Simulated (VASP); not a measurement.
**Relaxed cell of BaCo2As2 with and without spin-orbit coupling**

Does spin-orbit coupling change the relaxed cell of BaCo2As2? The starting structure is a computed structure from the Materials Project. The first relaxation on each setting starts from this cell expanded by 3 % in volume.

Calculated with VASP 6.6.1; Kohn-Sham DFT with plane waves and PAW; PBEsol and PBEsol + spin-orbit coupling.

## (1) Set-up

The structure is tetragonal, space group I4/mmm (No. 139). Conventional cell: a = 4.002 Å, b = 4.002 Å, c = 12.391 Å, α = 90.00°, β = 90.00°, γ = 90.00°. Ba has 8 As at 3.43 Å and 8 Co at 3.69 Å nearest. Nearest to As lie 4 Co at 2.31 Å and 4 Ba at 3.43 Å. Nearest to Co lie 4 As at 2.31 Å and 4 Co at 2.83 Å and 4 Ba at 3.69 Å. Farther neighbours are not listed.

## (2) Relaxation without spin-orbit coupling

This run starts from the cell of an earlier relaxation, which isn't shown; the restart sets up the plane waves anew.

Contents of INCAR:

```
SYSTEM = BaCo2As2
PREC = Accurate
ENCUT = 450
EDIFF = 1E-06
NELM = 100
ISMEAR = 1
SIGMA = 0.15
LREAL = .FALSE.
ALGO = Normal
GGA = PS
NBANDS = 30
ISPIN = 2
MAGMOM = 0 0 0 2 2
LASPH = .TRUE.
LMAXMIX = 4
LORBIT = 11
LWAVE = .FALSE.
LCHARG = .FALSE.
KPAR = 8
IBRION = 2
NSW = 50
ISIF = 3
EDIFFG = -0.006
```

Contents of POSCAR:

```
BaCo2As2
1.0
    0.0000000000     -3.8998154204      0.0000000000
   -3.8998154204      0.0000000000      0.0000000000
    1.9499077102     -1.9499077102     -6.2527641892
Ba As Co
1 2 2
Direct
    0.0000000000      0.0000000000      0.0000000000
    0.3474007740      0.6525992260      0.3051984520
    0.6525992260      0.3474007740      0.6948015480
    0.2500000000      0.2500000000      0.5000000000
    0.7500000000      0.7500000000      0.5000000000
```

Contents of KPOINTS:

```
Automatic mesh
0
Gamma
6 6 6
0 0 0
```

Potentials, in the order of the species: Ba_sv, As and Co (PBE family, release 64).

Run with:

```sh
mpirun -np 8 vasp_std
```

The program printed:

```text
[banner, memory and clock lines left out]
running    8 mpi-ranks, on    1 nodes
 distrk:  each k-point on    1 cores,    8 groups
 distr:  one band on    1 cores,    1 groups

 POSCAR found type information on POSCAR BaAsCo
 POSCAR found :  3 types and       5 ions
|                                                                             |
|           W    W    AA    RRRRR   N    N  II  N    N   GGGG   !!!           |
|           W    W   A  A   R    R  NN   N  II  NN   N  G    G  !!!           |
|           W    W  A    A  R    R  N N  N  II  N N  N  G       !!!           |
|           W WW W  AAAAAA  RRRRR   N  N N  II  N  N N  G  GGG   !            |
|           WW  WW  A    A  R   R   N   NN  II  N   NN  G    G                |
|           W    W  A    A  R    R  N    N  II  N    N   GGGG   !!!           |
|                                                                             |
|     For optimal performance we recommend to set                             |
|       NCORE = 2 up to number-of-cores-per-socket                            |
|     NCORE specifies how many cores store one orbital (NPAR=cpu/NCORE).      |
|     This setting can greatly improve the performance of VASP for DFT.       |
|     The default, NCORE=1 might be grossly inefficient on modern             |
|     multi-core architectures or massively parallel machines. Do your        |
|     Unfortunately you need to use the default for GW and RPA                |
|     calculations (for HF NCORE is supported but not extensively tested      |
|     yet).                                                                   |
|                                                                             |

|                                                                             |
|               ----> ADVICE to this user running VASP <----                  |
|                                                                             |
|     You enforced a specific xc type in the INCAR file but a different       |
|     [... a line on the potential file left out ...]
|     I HOPE YOU KNOW WHAT YOU ARE DOING!                                     |
|                                                                             |

 LDA part: xc-table for (Slater+PW92), standard interpolation
 POSCAR, INCAR and KPOINTS ok, starting setup
 FFT: planning ... GRIDC
 FFT: planning ... GRID_SOFT
 FFT: planning ... GRID
 WAVECAR not read
 entering main loop
       N       E                     dE             d eps       ncg     rms          rms(c)
DAV:   1     0.260765683710E+03    0.26077E+03   -0.14869E+04  3600   0.114E+03
DAV:   2    -0.116968733047E+02   -0.27246E+03   -0.25712E+03  3712   0.276E+02
DAV:   3    -0.336718758000E+02   -0.21975E+02   -0.21260E+02  4396   0.915E+01
DAV:   4    -0.343982292523E+02   -0.72635E+00   -0.72110E+00  5066   0.156E+01
DAV:   5    -0.344170902008E+02   -0.18861E-01   -0.18849E-01  4664   0.232E+00    0.211E+01
DAV:   6    -0.504163698547E+02   -0.15999E+02   -0.94722E+01  4414   0.126E+02    0.406E+01
DAV:   7    -0.313061823594E+02    0.19110E+02   -0.35644E+01  4470   0.887E+01    0.676E+00
DAV:   8    -0.310818193445E+02    0.22436E+00   -0.50420E+00  5546   0.180E+01    0.325E+00
DAV:   9    -0.310631445794E+02    0.18675E-01   -0.50656E-01  5012   0.591E+00    0.113E+00
DAV:  10    -0.310637504472E+02   -0.60587E-03   -0.55468E-02  4402   0.133E+00    0.546E-01
DAV:  11    -0.310630192081E+02    0.73124E-03   -0.42689E-03  4894   0.454E-01    0.374E-01
DAV:  12    -0.310630031559E+02    0.16052E-04   -0.10934E-03  4416   0.226E-01    0.199E-01
DAV:  13    -0.310630773867E+02   -0.74231E-04   -0.41942E-04  4918   0.186E-01    0.752E-02
DAV:  14    -0.310630931642E+02   -0.15778E-04   -0.61929E-05  4894   0.506E-02    0.291E-02
DAV:  15    -0.310630952571E+02   -0.20930E-05   -0.84274E-06  4654   0.164E-02    0.156E-02
DAV:  16    -0.310630948546E+02    0.40250E-06   -0.11035E-06  3088   0.103E-02
   1 F= -.31063095E+02 E0= -.31061939E+02  d E =-.310631E+02  mag=     0.9093
 curvature:   0.00 expect dE= 0.000E+00 dE for cont linesearch  0.000E+00
 trial: gam= 0.00000 g(F)=  0.118E-09 g(S)=  0.432E-05 ort = 0.000E+00 (trialstep = 0.100E+01)
 search vector abs. value=  0.432E-05
 reached required accuracy - stopping structural energy minimisation
```

It took 13 s on 8 MPI ranks of AMD EPYC 9R45, shared host; peak memory 2.3 GiB.

The logs omit lines about the potential files and the build; timing stands in the text.

From OUTCAR (step 2):

```text
ion  position               nearest neighbor table
   1  0.000  0.000  0.000-   3 3.35   3 3.35   2 3.35   3 3.35   2 3.35   2 3.35   3 3.35   2 3.35
                             5 3.68   4 3.68   5 3.68   5 3.68   4 3.68   5 3.68   4 3.68   4 3.68
   2  0.347  0.653  0.305-   4 2.30   4 2.30   5 2.30   5 2.30   1 3.35   1 3.35   1 3.35   1 3.35

  LATTYP: Found a body centered tetragonal cell.
 ALAT       =     3.8998154204
 C/A-ratio  =     3.2066975050

 Subroutine GETGRP returns: Found 16 space group operations
 (whereof 16 operations were pure point group operations)

The static configuration has the point symmetry D_4h.

 Found     30 irreducible k-points:

   k-points           NKPTS =     30   k-points in BZ     NKDIM =     30   number of bands    NBANDS=     30

   dimension x,y,z NGX =    28 NGY =   28 NGZ =   48
   dimension x,y,z NGXF=    56 NGYF=   56 NGZF=   96

   ENCUT  =  450.0 eV  33.07 Ry    5.75 a.u.   6.75  6.75 11.82*2*pi/ulx,y,z

   NELECT =      38.0000    total number of electrons

 k-points in reciprocal lattice and weights: Automatic mesh
   0.00000000  0.00000000  0.00000000       0.005
   0.16666667  0.00000000 -0.00000000       0.037
   0.33333333  0.00000000 -0.00000000       0.037
   0.50000000  0.00000000  0.00000000       0.019
   0.16666667  0.16666667  0.00000000       0.019
   0.33333333  0.16666667  0.00000000       0.074
   0.50000000  0.16666667  0.00000000       0.074
  -0.33333333  0.16666667  0.00000000       0.074
  -0.16666667  0.16666667  0.00000000       0.037
[...]
-0.16666667  0.16666667  0.33333333       0.019
   0.00000000  0.00000000  0.50000000       0.005

 average (electrostatic) potential at core
       1 -33.6888       2 -48.2032       3 -48.2032       4 -81.9969       5 -81.9969

 E-fermi :   6.1983

 spin component 1
 k-point     1 :       0.0000    0.0000    0.0000
  band No.  band energies     occupation
    ...
     15       4.7075      1.00000
     16       5.1774      1.00000
     17       5.4107      1.00000
     18       5.4107      1.00000
     19       5.5861      1.00000
     20       6.2785      0.11149
     21       8.5314     -0.00000
     22       8.5314     -0.00000
     23       8.7867     -0.00000
     24       9.4148      0.00000
    ...

 k-point     2 :       0.1667    0.0000   -0.0000
  band No.  band energies     occupation
    ...
     15       4.7855      1.00000
     16       5.0403      1.00000
     17       5.0896      1.00000
     18       5.1490      1.00000
     19       5.9958      1.03342
     20       6.2910      0.07224
     21       8.0007     -0.00000
     22       8.0713     -0.00000
     23       8.3991     -0.00000
     24       9.7074      0.00000
    ...

 k-point     3 :       0.3333    0.0000   -0.0000
  band No.  band energies     occupation
    ...
     15       4.6448      1.00000
     16       4.6823      1.00000
     17       4.7865      1.00000
     18       4.9866      1.00000
     19       6.0362      1.03161
     20       6.6320     -0.00017
     21       7.5053     -0.00000
     22       7.5512     -0.00000
     23       8.6431     -0.00000
     24       9.6227      0.00000
    ...

 k-point     4 :       0.5000    0.0000    0.0000
  band No.  band energies     occupation
    ...
     14       4.1500      1.00000
     15       4.3856      1.00000
     16       4.4313      1.00000
     17       4.7532      1.00000
     18       4.8048      1.00000
     19       6.4706     -0.01386
     20       6.7970     -0.00000
     21       6.9345     -0.00000
     22       7.6700     -0.00000
     23       8.3296     -0.00000
    ...

 k-point     5 :       0.1667    0.1667    0.0000
  band No.  band energies     occupation
    ...
     15       4.7844      1.00000
     16       4.9497      1.00000
     17       4.9622      1.00000
     18       5.0262      1.00000
     19       5.9004      1.00836
     20       6.4680     -0.01452
     21       7.0709     -0.00000
     22       8.1886     -0.00000
     23       8.9577     -0.00000
     24       9.7090      0.00000
    ...

 k-point     6 :       0.3333    0.1667    0.0000
  band No.  band energies     occupation
    ...
     16       4.7082      1.00000
     17       4.7874      1.00000
     18       4.8598      1.00000
     19       6.0996      0.94444
     20       6.1935      0.52734
     21       6.9556     -0.00000
     22       7.5373     -0.00000
     23       8.9161     -0.00000
     24       9.8988      0.00000
     25      10.2673      0.00000
    ...

  Total        0.0053999      0.0053999      0.0197446      0.0000000     -0.0000000     -0.0000000
  in kB        0.0909772      0.0909772      0.3326583      0.0000000     -0.0000000     -0.0000000
  external PRESSURE =       0.1715375 kB  Pullay stress =       0.0000000 kB

  energy-cutoff  :      450.00
  volume of cell :       95.10
      direct lattice vectors                 reciprocal lattice vectors
     0.000000000 -3.899815420  0.000000000     0.000000000 -0.256422392  0.079964634
    -3.899815420  0.000000000  0.000000000    -0.256422392  0.000000000 -0.079964634
     1.949907710 -1.949907710 -6.252764189     0.000000000  0.000000000 -0.159929268

 POSITION                                       TOTAL-FORCE (eV/Angst)
 -----------------------------------------------------------------------------------
      0.00000      0.00000      0.00000         0.000000      0.000000      0.000000
     -1.94991     -1.94991     -1.90833         0.000000      0.000000     -0.000035
      0.00000     -3.89982     -4.34443         0.000000      0.000000      0.000035
      0.00000     -1.94991     -3.12638        -0.000000      0.000000      0.000000
     -1.94991     -3.89982     -3.12638         0.000000     -0.000000     -0.000000
 -----------------------------------------------------------------------------------
    total drift:                                0.000000     -0.000000     -0.000000

  FREE ENERGIE OF THE ION-ELECTRON SYSTEM (eV)
  ---------------------------------------------------
  free  energy   TOTEN  =       -31.0630948546 eV

  energy  without entropy=      -31.0596281841  energy(sigma->0) =      -31.06193930

 reached required accuracy - stopping structural energy minimisation

 total charge
# of ion       s       p       d       tot
------------------------------------------
    1        2.008   5.575   0.397   7.980
    2        1.213   1.581   0.084   2.878
    3        1.213   1.581   0.084   2.878
    4        0.428   0.499   7.470   8.398
    5        0.428   0.499   7.470   8.398
--------------------------------------------------
tot          5.289   9.735  15.506  30.531

 magnetization (x)
# of ion       s       p       d       tot
------------------------------------------
    1        0.002   0.001   0.020   0.024
    2        0.000  -0.002  -0.001  -0.002
    3        0.000  -0.002  -0.001  -0.002
    4        0.006   0.001   0.415   0.422
    5        0.006   0.001   0.415   0.422
--------------------------------------------------
tot          0.015   0.001   0.848   0.864

[... 6 further parts left out ...]
```

The run shows no gap at this level; if that holds and bands cross the Fermi level widely, this k-mesh is coarse for it. The PAW data sets were made with PBE, which is usual practice but a small mismatch for other functionals. The run keeps the 16 symmetry operations of its start, so it cannot find a distortion of lower symmetry.

Without spin-orbit coupling the relaxed cell holds 19.019 Å³ an atom, with a = 3.900 Å and c = 12.506 Å.

## (3) Relaxation with spin-orbit coupling

Against step 2 the input has LNONCOLLINEAR = .TRUE., MAGMOM = 0 0 0 0 0 0 0 0 0 0 0 2 0 0 2, GGA_COMPAT = .FALSE., LSORBIT = .TRUE., LORBMOM = .TRUE., ISYM = -1 and no ISPIN (also changed: NBANDS). This run starts from the cell of an earlier relaxation, which isn't shown; the restart sets up the plane waves anew.

INCAR: that of step 2 with these lines changed.

```diff
@@ -10,6 +10,10 @@
 GGA = PS
-NBANDS = 30
-ISPIN = 2
-MAGMOM = 0 0 0 2 2
+LNONCOLLINEAR = .TRUE.
+MAGMOM = 0 0 0 0 0 0 0 0 0 0 0 2 0 0 2
+NBANDS = 50
+GGA_COMPAT = .FALSE.
 LASPH = .TRUE.
+LSORBIT = .TRUE.
+LORBMOM = .TRUE.
+ISYM = -1
 LMAXMIX = 4
```

Contents of POSCAR:

```
BaCo2As2
1.0
    0.0000311766     -3.8962381388     -0.0000187311
   -3.8962378797      0.0000312763      0.0000183220
    1.9481638957     -1.9481647992     -6.2607517974
Ba As Co
1 2 2
Direct
    0.0000000064      0.9999999842      0.0000000035
    0.3475542254      0.6524456553      0.3048757285
    0.6524456824      0.3475541925      0.6951242354
    0.2500027678      0.2500027705      0.5000000037
    0.7499973180      0.7499973975      0.5000000289
```

KPOINTS is that of step 2.

Run with:

```sh
mpirun -np 8 vasp_ncl
```

The program printed:

```text
[banner, memory and clock lines left out]
running    8 mpi-ranks, on    1 nodes
[...]
[... a notice as in an earlier step ...]

 [... a notice as in an earlier step ...]

 LDA part: xc-table for (Slater+PW92), standard interpolation
 POSCAR, INCAR and KPOINTS ok, starting setup
[...]
entering main loop
       N       E                     dE             d eps       ncg     rms          rms(c)
DAV:   1     0.310763576457E+03    0.31076E+03   -0.14431E+04 21600   0.137E+03
DAV:   2     0.461482840860E+01   -0.30615E+03   -0.29261E+03 21882   0.349E+02
DAV:   3    -0.325597896490E+02   -0.37175E+02   -0.35136E+02 28378   0.136E+02
DAV:   4    -0.345751461386E+02   -0.20154E+01   -0.19857E+01 30534   0.297E+01
[...]
DAV:  25    -0.313033923366E+02    0.39790E-06   -0.24938E-05 21922   0.324E-02    0.199E-03
DAV:  26    -0.313033918631E+02    0.47352E-06   -0.18599E-05 21562   0.262E-02    0.156E-03
DAV:  27    -0.313033915738E+02    0.28925E-06   -0.88633E-06 21250   0.179E-02
   1 F= -.31303392E+02 E0= -.31302153E+02  d E =-.313034E+02  mag=    -0.0005     0.0000     0.8713
[...]
reached required accuracy - stopping structural energy minimisation
```

Wall time 3 min (8 MPI ranks); peak memory 9.7 GiB.

Parts of OUTCAR (step 3):

```text
  Total       -0.0270306     -0.0270379     -0.0212483     -0.0000031     -0.0009035      0.0008996
  in kB       -0.4556691     -0.4557926     -0.3581947     -0.0000515     -0.0152310      0.0151645
  external PRESSURE =      -0.4232188 kB  Pullay stress =       0.0000000 kB

 POSITION                                       TOTAL-FORCE (eV/Angst)
 -----------------------------------------------------------------------------------
     -3.89624      0.00003      0.00002         0.000022     -0.000019     -0.000003
     -1.94812     -1.94808     -1.90875         0.000318     -0.000328     -0.000132
      0.00008     -3.89629     -4.35201        -0.000296      0.000288      0.000121
      0.00002     -1.94814     -3.13038        -0.000293     -0.000242      0.000007
     -1.94806     -3.89623     -3.13038         0.000249      0.000301      0.000007
 -----------------------------------------------------------------------------------
    total drift:                               -0.000094      0.000086      0.000026

  FREE ENERGIE OF THE ION-ELECTRON SYSTEM (eV)
  ---------------------------------------------------
  free  energy   TOTEN  =       -31.3033915738 eV

  energy  without entropy=      -31.2996771475  energy(sigma->0) =      -31.30215343

 magnetization (x)
# of ion       s       p       d       tot
------------------------------------------
    1       -0.000  -0.000  -0.000  -0.000
    2       -0.000  -0.000   0.000  -0.000
    3        0.000  -0.000  -0.000  -0.000
    4        0.000   0.000  -0.000  -0.000
    5       -0.000  -0.000  -0.000  -0.000
--------------------------------------------------
tot         -0.000  -0.000  -0.000  -0.000

 magnetization (y)
# of ion       s       p       d       tot
------------------------------------------
    1        0.000   0.000   0.000   0.000
    2        0.000   0.000  -0.000  -0.000
    3       -0.000   0.000  -0.000  -0.000
    4        0.000   0.000   0.000   0.000
    5       -0.000  -0.000   0.000   0.000
--------------------------------------------------
tot         -0.000  -0.000   0.000   0.000

 magnetization (z)
# of ion       s       p       d       tot
------------------------------------------
    1        0.002   0.001   0.020   0.023
    2        0.000  -0.001  -0.001  -0.002
    3        0.000  -0.001  -0.001  -0.002
    4        0.006   0.001   0.398   0.404
    5        0.006   0.001   0.398   0.404
--------------------------------------------------
tot          0.014   0.000   0.813   0.828

[... 1 part as in an earlier step ...]

[... 3 further parts left out ...]
[key lines of the parts left out:]
E-fermi :   6.2049
```

With spin-orbit coupling the relaxed cell holds 19.008 Å³ an atom, with a = 3.896 Å and c = 12.521 Å.

## (4) All runs side by side

```
                        run  volume (Å³/atom)   a (Å)    c (Å)  pressure left (GPa)  core minutes
without spin-orbit coupling            19.019  3.8998  12.5055                0.017          18.9
   with spin-orbit coupling            19.008  3.8962  12.5215               -0.042         329.0
```

Core minutes are wall time times ranks, summed over the relaxations behind a row (those for a bulk modulus apart), on shared hosts.

## (5) Outcome

| Property | Result |
| --- | --- |
| volume without spin-orbit coupling | 19.019 Å³/atom |
| volume with spin-orbit coupling | 19.008 Å³/atom |

What this shows: The run with spin-orbit coupling gives a volume -0.06 % from the one without (a -0.09 % and c +0.13 %). The relaxations stop with 0.017 and -0.042 GPa left; at a bulk modulus of 50 GPa, to name a scale, that difference alone shifts the volume by 0.12 %. The change found is no larger, so no effect on the volume is resolved. The k mesh isn't tested here. GGA_COMPAT also differs between the two, which alone can make a change this small. Further runs on this material are not shown.

[Lines on the potential files, build, host, timing and source positions are cut from VASP's logs without a mark.]

[Logs are printed without paths, hosts, clocks, repeated set-up lines and the standing remarks that a program may print on its own settings, such as how far it seeks lower states.]

[Hosts, paths, dates, database ids (printed as entryN), source tags and the programs' standing remarks are cut or masked in the printed files.]
